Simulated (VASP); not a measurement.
# EuAl4Si2Rh: single point with PBE

The system is EuAl4Si2Rh.

```xyz
8
Lattice="4.1760 0.0000 0.0000 0.0000 4.1760 0.0000 0.0000 0.0000 8.2890" Properties=species:S:1:pos:R:3 pbc="T T T"
Eu    0.0375   -0.0518    4.1305
Rh    0.0018   -0.0121   -0.0192
Si    2.1343    2.0817    5.3466
Si    2.0652    2.0352    2.9775
Al    2.0884   -0.0394    6.8711
Al    0.0056    2.0592    6.8502
Al    2.0739    0.0277    1.3846
Al   -0.0179    2.0653    1.4239
```

The cell isn't the ideal one: atoms moved at random, drawn with an rms of 0.05 Å.

| Property | Result |
| --- | --- |
| Program | VASP 6.6.1 |
| Task | single point |
| Functional | PBE |
| Potentials or basis | VASP PAW PBE potentials, release 64 (Eu, Rh_pv, Si, Al) |
| Cutoff | 520 eV |
| k mesh | 7 × 7 × 4 |
| Occupations | fermi-dirac, width 0.05 eV |
| Spin | collinear spin, ferromagnetic start |
| Starting moments | [7.0, 0.6, 0.0, 0.0, 0.0, 0.0, 0.0, 0.0] μB |
| Further INCAR settings | ALGO = Normal; EDIFF = 1e-07; NBANDS = 40 |

```
Pressure                                              : -0.1 GPa
Largest force                                         : 0.566 eV/Å
Band gap on the k mesh                                : none (metal or under the smearing width)
Net moment                                            : 6.91 μB per cell
Site moments                                          : Eu +6.51; Rh +0.00; Si -0.01; Al -0.00 μB
Valence electrons inside the program's atomic spheres : Eu 14.77; Rh 14.10; Si 1.69, 1.68; Al 0.78, 0.77
```

Forces in eV/Å, atoms in the order of the input:
```
Eu  -0.136  0.092  0.039
Rh  -0.086 -0.119  0.160
Si  -0.190 -0.223 -0.484
Si   0.153  0.272  0.090
Al   0.008  0.165  0.144
Al   0.158  0.036  0.347
Al   0.115 -0.359 -0.026
Al  -0.021  0.134 -0.271
```

Stress tensor (GPa, compression positive):
```
 0.52 -0.01  0.18
-0.01 -0.06  0.28
 0.18  0.28 -0.68
```

Levels at points of the mesh, in eV from the Fermi level:
Spin up:
```csv
k point,band 27,band 28,band 29,band 30,band 31,band 32,band 33,band 34
"(0.00, 0.00, 0.00)",-0.39,-0.39,-0.35,0.34,0.40,0.73,0.76,1.22
"(0.00, 0.00, 0.50)",-0.35,-0.29,-0.29,0.62,0.73,1.20,1.33,1.35
```
Spin down:
```
           k point  band 19  band 20  band 21  band 22  band 23  band 24  band 25  band 26  band 27  band 28
(0.00, 0.00, 0.00)    -2.31    -1.42    -1.30    -1.22    -0.13     0.47     0.48     0.63     1.42     3.07
(0.00, 0.00, 0.50)    -1.75    -1.71    -1.56    -0.23     0.29     0.80     1.34     1.46     1.49     2.80
```

Wall time 15 min on 1 thread of AMD EPYC 9R45 96-Core Processor (Zen 5), on a shared host, peak memory 0.95 GiB.

Caveat: spin-orbit coupling is left out, which moves the levels of the heavy elements; without U or exact exchange the f levels are misplaced, which can close gaps and shift moments and volumes. The state reached can hang on the start; a lower one may exist.
